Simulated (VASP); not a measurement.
LuPd: single point with PBEsol

Crystal: LuPd.

```
Lu Pd
1.0
     3.41500    0.00000    0.00000
     0.00000    3.41500    0.00000
     0.00000    0.00000    3.48330
Lu Pd
1 1
Direct
  0.00000 0.00000 0.00000
  0.50000 0.50000 0.50000
```

This cell differs from its parent crystal: zz strain of +2 %.

```yaml
Program: VASP 6.6.1
Task: single point
Functional: PBEsol
Potentials_or_basis: VASP PAW PBE potentials, release 64 (Lu, Pd)
Cutoff: 520 eV
k_mesh: 10 × 10 × 10
Occupations: fermi-dirac, width 0.05 eV
Spin: no spin polarisation
```

The pressure is -3.9 GPa.

Stress tensor (GPa, compression positive):
```
-3.71  0.00  0.00
 0.00 -3.71  0.00
 0.00  0.00 -4.40
```

Levels at points of the mesh, in eV from the Fermi level:
```tsv
k point	band 13	band 14	band 15	band 16	band 17	band 18	band 19	band 20	band 21	band 22
(0.00, 0.00, 0.00)	-4.43	-4.42	-2.83	-2.83	-2.76	1.60	1.73	5.72	5.72	5.78
(0.50, 0.00, 0.00)	-3.62	-3.55	-2.97	-2.92	-2.52	-0.83	0.46	2.08	2.34	5.09
(0.50, 0.50, 0.00)	-4.48	-3.57	-3.57	-2.01	-0.69	0.90	0.90	2.23	4.80	4.80
(0.00, 0.00, 0.50)	-3.73	-3.59	-2.90	-2.90	-2.48	-1.03	0.38	2.38	2.38	5.21
(0.50, 0.00, 0.50)	-4.50	-3.47	-3.46	-2.07	-0.83	0.77	0.81	1.99	4.83	4.96
(0.50, 0.50, 0.50)	-3.57	-3.57	-2.04	-1.99	-1.21	-1.12	-1.12	4.28	6.80	7.01
```

Run time: 2.4 min on 1 thread of Oxide Virtual Turin-like Processor (shared host), peak memory 0.23 GiB.

Caveat: the cell differs from its parent crystal (zz strain of +2 %); the PAW data sets were made with another functional, which shifts forces and pressure a little; spin-orbit coupling is left out, which moves the levels of the heavy elements.
